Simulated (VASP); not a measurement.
Here is a VASP 6.6.1 calculation.

The input INCAR:

```
SYSTEM = AgPd
ALGO = Normal
DIPOL = 0.5 0.5 0.500
EDIFF = 1E-7
EDIFFG = -0.02
ENCUT = 520
GGA = RP
IBRION = 2
IDIPOL = 3
ISIF = 2
ISMEAR = 0
LASPH = .True.
LCHARG = .False.
LDIPOL = .True.
LREAL = .False.
LWAVE = .False.
NELM = 100
NSW = 60
PREC = Accurate
SIGMA = 0.05
```

The input KPOINTS:

```
k-points
0
Gamma
  11 11 1
  0 0 0
```

Contents of POSCAR:

```
AgPd
1.0
    2.8238856325      0.0000000000      0.0000000000
   -1.4119428162      2.4455566951      0.0000000000
    0.0000000000      0.0000000000     26.5858883368
Pd Ag
3 3
Selective dynamics
Direct
    0.3333333333      0.6666666667      0.2821045475  F F F
    0.0000000000      0.0000000000      0.4564209095  F F F
    0.6666666667      0.3333333334      0.6307372715  T T T
    0.6666666667      0.3333333333      0.3692627285  F F F
    0.3333333334      0.6666666667      0.5435790905  T T T
    0.0000000000      0.0000000000      0.7178954525  T T T
```

Potentials or basis: VASP PAW PBE potentials, release 64 (Pd, Ag).

The run is started by

```bash
$ cat potpaw_PBE.64/Pd/POTCAR potpaw_PBE.64/Ag/POTCAR > POTCAR
$ mpirun -np 1 vasp_std > vasp.out
```

**Question.** What does it give for the band gap on the k mesh?

**Answer.** None (metal or under the smearing width).

**Question.** Estimate the energy gained by relaxing.

**Answer.** 5.9 meV/atom.

The path:
| step | energy change (eV) | largest force (eV/Å) | pressure (GPa) |
| --- | --- | --- | --- |
| 1 | 0.0000 | 0.2947 | 2.79 |
| 2 | -0.0041 | 0.2651 | 2.72 |
| 3 | -0.0123 | 0.2653 | 2.51 |
| 4 | -0.0120 | 0.3183 | 2.15 |
| 5 | -0.0147 | 0.2651 | 2.32 |
| 6 | -0.0195 | 0.2649 | 2.23 |
| 7 | -0.0301 | 0.2641 | 1.98 |
| 8 | -0.0346 | 0.4017 | 1.53 |
| 9 | -0.0353 | 0.3476 | 1.63 |
| 10 | -0.0353 | 0.3412 | 1.64 |
| 11 | -0.0355 | 0.3273 | 1.66 |
| 12 | -0.0356 | 0.3326 | 1.66 |

Caveat: the PAW data sets were made with another functional, which shifts forces and pressure a little.

The RPBE relaxation behind this (6 atoms in its input) took 13 min of wall time on one MPI rank of Intel Xeon 6975P-C (Granite Rapids). The host was shared with other jobs, which can slow a run.
